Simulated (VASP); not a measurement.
# ZnWO4: cell size against the level of theory, part 2 of 4

Aim: relax ZnWO4 at several levels and hold each cell against experiment. The start is a cell from a database of measured crystal structures.

VASP 6.6.1, plane waves and PAW; the level of theory is named at each step.

So far. Step 2 (Relaxation with LDA): It ends with a largest force of 0.004 eV/Å and a pressure of 0.00 GPa. The volume lies -4.1 % from that of the database's start, which holds the thermal and zero-point expansion of its experiment. LDA is known to overbind. The conventional cell has a = 4.616, b = 5.652 and c = 4.887 Å.

## Step 3: Relaxation with PBEsol

This step: PBEsol; plane waves and PAW (Zn, W, O) (VASP 6.6.1).

PBEsol restores the gradient expansion of exchange and is tuned for the cells of solids.

File INCAR:

```
SYSTEM = ZnWO4
PREC = Accurate
ENCUT = 560
EDIFF = 1E-06
NELM = 100
ISMEAR = -1
SIGMA = 0.05
LREAL = .FALSE.
ALGO = Normal
GGA = PS
NBANDS = 54
LASPH = .TRUE.
LORBIT = 11
LWAVE = .FALSE.
LCHARG = .FALSE.
KPAR = 8
IBRION = 2
NSW = 60
ISIF = 3
EDIFFG = -0.01
```

File POSCAR:

```
ZnWO4
1.0
    4.6986000000      0.0000000000      0.0000000000
    0.0000000000      5.7293000000      0.0000000000
   -0.0529884090      0.0000000000      4.9364156144
Zn W O
2 2 8
Direct
    0.5000000000      0.6840000000      0.2500000000
    0.5000000000      0.3160000000      0.7500000000
    0.0000000000      0.1825800000      0.2500000000
    0.0000000000      0.8174200000      0.7500000000
    0.2169000000      0.1051000000      0.9363000000
    0.7831000000      0.1051000000      0.5637000000
    0.7831000000      0.8949000000      0.0637000000
    0.2169000000      0.8949000000      0.4363000000
    0.2565000000      0.3777000000      0.3996000000
    0.7435000000      0.3777000000      0.1004000000
    0.7435000000      0.6223000000      0.6004000000
    0.2565000000      0.6223000000      0.8996000000
```

File KPOINTS:

```
Automatic mesh
0
Gamma
4 4 4
0 0 0
```

Potentials, in the order of the species: Zn, W and O (PBE family, release 64).

Started as:

```sh
mpirun -np 8 vasp_std
```

Output:

```text
[banner, memory and clock lines left out]
running    8 mpi-ranks, on    1 nodes
 distrk:  each k-point on    1 cores,    8 groups
 distr:  one band on    1 cores,    1 groups

 POSCAR found type information on POSCAR ZnW O
 POSCAR found :  3 types and      12 ions
 [... a notice as in an earlier step ...]

 [... a notice as in an earlier step ...]

 LDA part: xc-table for (Slater+PW92), standard interpolation
 POSCAR, INCAR and KPOINTS ok, starting setup
 FFT: planning ... GRIDC
 FFT: planning ... GRID_SOFT
 FFT: planning ... GRID
 WAVECAR not read
 entering main loop
       N       E                     dE             d eps       ncg     rms          rms(c)
DAV:   1     0.990414292984E+03    0.99041E+03   -0.42089E+04  3240   0.194E+03
DAV:   2     0.507414024707E+02   -0.93967E+03   -0.88171E+03  3416   0.519E+02
DAV:   3    -0.106597247099E+03   -0.15734E+03   -0.15338E+03  3532   0.205E+02
DAV:   4    -0.114490674102E+03   -0.78934E+01   -0.78129E+01  3864   0.500E+01
DAV:   5    -0.114628712536E+03   -0.13804E+00   -0.13768E+00  3882   0.674E+00    0.745E+01
DAV:   6    -0.967585961678E+02    0.17870E+02   -0.75019E+01  4866   0.710E+01    0.196E+01
DAV:   7    -0.962607060883E+02    0.49789E+00   -0.14267E+01  4158   0.235E+01    0.255E+01
DAV:   8    -0.957427113074E+02    0.51799E+00   -0.15576E+00  4098   0.154E+01    0.179E+00
DAV:   9    -0.957274094547E+02    0.15302E-01   -0.29724E-01  4624   0.103E+01    0.633E-01
DAV:  10    -0.957308068018E+02   -0.33973E-02   -0.49656E-02  3728   0.131E+00    0.259E-01
DAV:  11    -0.957311253822E+02   -0.31858E-03   -0.53251E-03  4282   0.460E-01    0.213E-01
DAV:  12    -0.957311463038E+02   -0.20922E-04   -0.10874E-03  4762   0.450E-01    0.703E-02
DAV:  13    -0.957311406370E+02    0.56668E-05   -0.35343E-04  4668   0.281E-01    0.324E-02
DAV:  14    -0.957311383015E+02    0.23355E-05   -0.86054E-05  4256   0.649E-02    0.285E-02
DAV:  15    -0.957311385869E+02   -0.28534E-06   -0.58681E-06  3644   0.292E-02
   1 F= -.95731139E+02 E0= -.95731139E+02  d E =-.957311E+02
 curvature:   0.00 expect dE= 0.000E+00 dE for cont linesearch  0.000E+00
 trial: gam= 0.00000 g(F)=  0.299E-01 g(S)=  0.111E-01 ort = 0.000E+00 (trialstep = 0.100E+01)
 search vector abs. value=  0.410E-01
 bond charge predicted
       N       E                     dE             d eps       ncg     rms          rms(c)
DAV:   1    -0.958077075759E+02   -0.76569E-01   -0.86333E+00  3240   0.192E+01    0.235E+00
DAV:   2    -0.957523261770E+02    0.55381E-01   -0.62690E-01  4628   0.878E+00    0.125E+00
DAV:   3    -0.957413652635E+02    0.10961E-01   -0.33398E-02  3920   0.168E+00    0.913E-01
DAV:   4    -0.957389145993E+02    0.24507E-02   -0.79388E-03  4462   0.678E-01    0.511E-01
DAV:   5    -0.957380942723E+02    0.82033E-03   -0.88326E-04  4892   0.339E-01    0.263E-01
DAV:   6    -0.957379012787E+02    0.19299E-03   -0.41204E-04  4952   0.277E-01    0.768E-02
DAV:   7    -0.957379116456E+02   -0.10367E-04   -0.23156E-04  4626   0.102E-01    0.866E-02
DAV:   8    -0.957379137673E+02   -0.21216E-05   -0.15140E-05  3634   0.278E-02    0.580E-02
DAV:   9    -0.957379123449E+02    0.14223E-05   -0.14730E-05  4504   0.720E-02    0.856E-03
DAV:  10    -0.957379118223E+02    0.52260E-06   -0.25598E-06  2204   0.239E-02
   2 F= -.95737912E+02 E0= -.95737912E+02  d E =-.677324E-02
[... from here on, the cycles between the ionic steps are left out ...]
   3 F= -.95743366E+02 E0= -.95743366E+02  d E =-.122270E-01
   4 F= -.95749419E+02 E0= -.95749419E+02  d E =-.605353E-02
   5 F= -.95750944E+02 E0= -.95750944E+02  d E =-.757797E-02
   6 F= -.95752428E+02 E0= -.95752428E+02  d E =-.148487E-02
   7 F= -.95752430E+02 E0= -.95752430E+02  d E =-.148676E-02
   8 F= -.95754051E+02 E0= -.95754051E+02  d E =-.162067E-02
   9 F= -.95754851E+02 E0= -.95754851E+02  d E =-.242017E-02
  10 F= -.95754865E+02 E0= -.95754865E+02  d E =-.243508E-02
  11 F= -.95755375E+02 E0= -.95755375E+02  d E =-.510073E-03
  12 F= -.95755466E+02 E0= -.95755466E+02  d E =-.600600E-03
  13 F= -.95755740E+02 E0= -.95755740E+02  d E =-.274073E-03
  14 F= -.95756009E+02 E0= -.95756009E+02  d E =-.543186E-03
  15 F= -.95756010E+02 E0= -.95756010E+02  d E =-.543971E-03
  16 F= -.95756010E+02 E0= -.95756010E+02  d E =-.544412E-03
  17 F= -.95756036E+02 E0= -.95756036E+02  d E =-.252847E-04
  18 F= -.95756067E+02 E0= -.95756067E+02  d E =-.562420E-04
  19 F= -.95756090E+02 E0= -.95756090E+02  d E =-.231677E-04
  20 F= -.95756135E+02 E0= -.95756135E+02  d E =-.683660E-04
  21 F= -.95756143E+02 E0= -.95756143E+02  d E =-.760569E-04
  22 F= -.95756140E+02 E0= -.95756140E+02  d E =-.729713E-04
  23 F= -.95756144E+02 E0= -.95756144E+02  d E =-.778070E-04
  24 F= -.95756160E+02 E0= -.95756160E+02  d E =-.152331E-04
  25 F= -.95756173E+02 E0= -.95756173E+02  d E =-.290095E-04
  26 F= -.95756174E+02 E0= -.95756174E+02  d E =-.298056E-04
  27 F= -.95756183E+02 E0= -.95756183E+02  d E =-.902602E-05
 ZBRENT: can't locate minimum, use default step
 trial-energy change:   -0.000009  1 .order   -0.000009   -0.000010   -0.000008
 step:   0.4786(harm=  0.7243)  dis= 0.00053  next Energy=   -95.756205 (dE=-0.304E-04)
 bond charge predicted
       N       E                     dE             d eps       ncg     rms          rms(c)
DAV:   1    -0.957561850147E+02   -0.14486E-05   -0.84468E-03  3240   0.456E-01    0.243E-02
DAV:   2    -0.957561960571E+02   -0.11042E-04   -0.17979E-04  3782   0.751E-02    0.151E-02
DAV:   3    -0.957561936409E+02    0.24162E-05   -0.34324E-06  3362   0.135E-02    0.918E-03
DAV:   4    -0.957561927516E+02    0.88932E-06   -0.33874E-06  3066   0.111E-02
  28 F= -.95756193E+02 E0= -.95756193E+02  d E =-.184620E-04
 curvature:  -1.06 expect dE=-0.747E-05 dE for cont linesearch -0.705E-06
 trial: gam= 0.00000 g(F)=  0.544E-05 g(S)=  0.159E-05 ort =-0.140E-04 (trialstep = 0.191E+00)
 search vector abs. value=  0.702E-05
 reached required accuracy - stopping structural energy minimisation
```

Wall time 7 min (8 MPI ranks of Intel Xeon Platinum 8488C (Sapphire Rapids), shared host); peak memory 3.5 GiB.

Parts of OUTCAR (step 3):

```text
 Found     30 irreducible k-points:

   NELECT =      84.0000    total number of electrons

 E-fermi :   3.0896

 k-point     1 :       0.0000    0.0000    0.0000
  band No.  band energies     occupation
    ...
     38       1.0234      2.00000
     39       1.1401      2.00000
     40       1.5506      2.00000
     41       1.5804      2.00000
     42       1.6288      2.00000
     43       5.1002      0.00000
     44       5.5416      0.00000
     45       5.5600      0.00000
     46       5.5652      0.00000
     47       6.3052      0.00000
    ...

 k-point     2 :       0.2500    0.0000    0.0000
  band No.  band energies     occupation
    ...
     38       1.0185      2.00000
     39       1.2044      2.00000
     40       1.2904      2.00000
     41       1.6650      2.00000
     42       1.6785      2.00000
     43       5.2112      0.00000
     44       5.4094      0.00000
     45       5.4455      0.00000
     46       5.6255      0.00000
     47       6.3272      0.00000
    ...

  Total        0.0116267     -0.0126954     -0.0098321      0.0000000      0.0000000      0.0009206
  in kB        0.1418228     -0.1548587     -0.1199327      0.0000000      0.0000000      0.0112298
  external PRESSURE =      -0.0443229 kB  Pullay stress =       0.0000000 kB

  energy-cutoff  :      560.00
  volume of cell :      131.35
      direct lattice vectors                 reciprocal lattice vectors
     4.669075126  0.000000000  0.000775951     0.214174804  0.000000000  0.002255487
     0.000000000  5.715897573  0.000000000     0.000000000  0.174950651  0.000000000
    -0.051829448  0.000000000  4.921581391    -0.000033767  0.000000000  0.203186368

 POSITION                                       TOTAL-FORCE (eV/Angst)
 -----------------------------------------------------------------------------------
      2.32158      3.86825      1.23078         0.000000      0.004253     -0.000000
      2.29567      1.84764      3.69157         0.000000     -0.004253      0.000000
     -0.01296      1.02985      1.23040         0.000000     -0.003465      0.000000
     -0.03887      4.68605      3.69119         0.000000      0.003465     -0.000000
      0.96621      0.60292      4.59441        -0.000723     -0.000157     -0.001586
      3.62512      0.60292      2.78874         0.000723     -0.000157      0.001586
      3.65103      5.11298      0.32795         0.000723      0.000157      0.001586
      0.99213      5.11298      2.13362        -0.000723      0.000157     -0.001586
      1.18431      2.15272      1.98131        -0.000185      0.002189     -0.002289
      3.45885      2.15272      0.48026         0.000185      0.002189      0.002289
      3.43293      3.56317      2.94105         0.000185     -0.002189      0.002289
      1.15840      3.56317      4.44210        -0.000185     -0.002189     -0.002289
 -----------------------------------------------------------------------------------
    total drift:                               -0.000000      0.000000      0.000000

  FREE ENERGIE OF THE ION-ELECTRON SYSTEM (eV)
  ---------------------------------------------------
  free  energy   TOTEN  =       -95.7561927516 eV

  energy  without entropy=      -95.7561927516  energy(sigma->0) =      -95.75619275

 total charge
# of ion       s       p       d       tot
------------------------------------------
    1        0.383   0.402   9.901  10.686
    2        0.383   0.402   9.901  10.686
    3        0.727   1.067   4.225   6.019
    4        0.727   1.067   4.225   6.019
    5        1.557   3.481   0.000   5.039
    6        1.557   3.481   0.000   5.039
    7        1.557   3.481   0.000   5.039
    8        1.557   3.481   0.000   5.039
    9        1.567   3.448   0.000   5.015
   10        1.567   3.448   0.000   5.015
   11        1.567   3.448   0.000   5.015
   12        1.567   3.448   0.000   5.015
--------------------------------------------------
tot         14.717  30.656  28.253  73.626

[... 9 parts as in an earlier step ...]

[... 5 further parts left out ...]
```

CONTCAR:

```
ZnWO4
   1.00000000000000
     4.6690751256356053    0.0000000000000000    0.0007759505037650
     0.0000000000000000    5.7158975734356474    0.0000000000000000
    -0.0518294483208500    0.0000000000000000    4.9215813913434392
  Zn              W               O
     2     2     8
Direct
     0.5000000000000000    0.6767535622840410    0.2500000000000000
     0.5000000000000000    0.3232464377159591    0.7500000000000000
     0.0000000000000000    0.1801723631771053    0.2500000000000000
     0.0000000000000000    0.8198276368228948    0.7500000000000000
     0.2173012921980037    0.1054810426706135    0.9334879835720319
     0.7826987078019960    0.1054810426706135    0.5665120164279681
     0.7826987078019960    0.8945189573293862    0.0665120164279681
     0.2173012921980037    0.8945189573293862    0.4334879835720319
     0.2581192125334457    0.3766204880723147    0.4025352700850024
     0.7418807874665546    0.3766204880723147    0.0974647299149975
     0.7418807874665546    0.6233795119276853    0.5974647299149974
     0.2581192125334457    0.6233795119276853    0.9025352700850026
```

The PAW data sets were made with PBE, which is usual practice but a small mismatch for other functionals.

Step by step (22 of 28):

```csv
step,energy less that of the first step (eV),largest force (eV/Å),pressure (GPa),volume (Å³)
1,0.0000,0.2948,-1.15,132.89
2,-0.0068,0.7101,-0.14,131.37
4,-0.0183,0.1218,1.01,130.72
5,-0.0198,0.1229,0.51,131.10
6,-0.0213,0.0891,-0.26,131.34
7,-0.0213,0.0903,-0.24,131.33
9,-0.0237,0.0805,0.02,131.28
10,-0.0237,0.0871,0.05,131.28
11,-0.0242,0.0521,-0.03,131.32
13,-0.0246,0.0464,-0.04,131.34
14,-0.0249,0.0169,0.01,131.34
15,-0.0249,0.0170,0.03,131.34
16,-0.0249,0.0185,0.04,131.34
18,-0.0249,0.0178,-0.10,131.39
19,-0.0250,0.0168,-0.05,131.38
20,-0.0250,0.0124,0.02,131.35
22,-0.0250,0.0167,0.09,131.32
23,-0.0250,0.0141,0.01,131.33
24,-0.0250,0.0106,0.03,131.34
25,-0.0250,0.0250,0.00,131.34
27,-0.0250,0.0159,0.01,131.34
28,-0.0251,0.0043,0.00,131.35
```

```csv
cell as run,before,after,change
a (Å),4.699,4.669,-0.6 %
b (Å),5.729,5.716,-0.2 %
c (Å),4.937,4.922,-0.3 %
β (°),90.61,90.59,-0.0 %
volume (Å³/atom),11.07,10.95,-1.2 %
```

The atoms that moved most (Å, as changes of fractional coordinates times the final cell):

```csv
atom,dx,dy,dz,length
Zn1,0.000,-0.041,0.000,0.041
Zn2,0.000,0.041,0.000,0.041
O11,-0.007,0.006,-0.014,0.017
O12,0.007,0.006,0.014,0.017
O10,-0.007,-0.006,-0.014,0.017
O9,0.007,-0.006,0.014,0.017
O8,0.002,-0.002,-0.014,0.014
O6,-0.002,0.002,0.014,0.014
```

The relaxed structure:

```xyz
12
Lattice="4.6691 0.0000 0.0008 0.0000 5.7159 0.0000 -0.0518 0.0000 4.9216" Properties=species:S:1:pos:R:3 pbc="T T T"
Zn    2.3216    3.8683    1.2308
Zn    2.2957    1.8476    3.6916
W    -0.0130    1.0298    1.2304
W    -0.0389    4.6861    3.6912
O     0.9662    0.6029    4.5944
O     3.6251    0.6029    2.7887
O     3.6510    5.1130    0.3280
O     0.9921    5.1130    2.1336
O     1.1843    2.1527    1.9813
O     3.4588    2.1527    0.4803
O     3.4329    3.5632    2.9410
O     1.1584    3.5632    4.4421
```

Numbers from this step:

* free energy (TOTEN): -95.7562 eV
* Fermi energy: 3.090 eV
* pressure: -0.004432 GPa
* SCF cycles over all ionic steps: 155
* gap on the k-mesh: 2.722 eV
* least direct gap on the k-mesh: 2.735 eV

It ends at 10.95 Å³/atom, -1.2 % from the start, with 0.00 GPa left. The conventional cell has a = 4.669, b = 5.716 and c = 4.922 Å.

[end of part 2 of 4]

[Lines on the potential files, build, host, timing and source positions are cut from VASP's logs without a mark.]

[Logs are printed without paths, hosts, clocks, repeated set-up lines and the standing remarks that a program may print on its own settings, such as how far it seeks lower states.]

[Hosts, paths, dates, database ids (printed as entryN), source tags and the programs' standing remarks are cut or masked in the printed files.]

[A measured line is paired with the nearest computed mode of its activity, which favours agreement.]

[In band tables of VASP the shares of atoms and orbitals are scaled to a sum of 1 inside the atoms' spheres.]
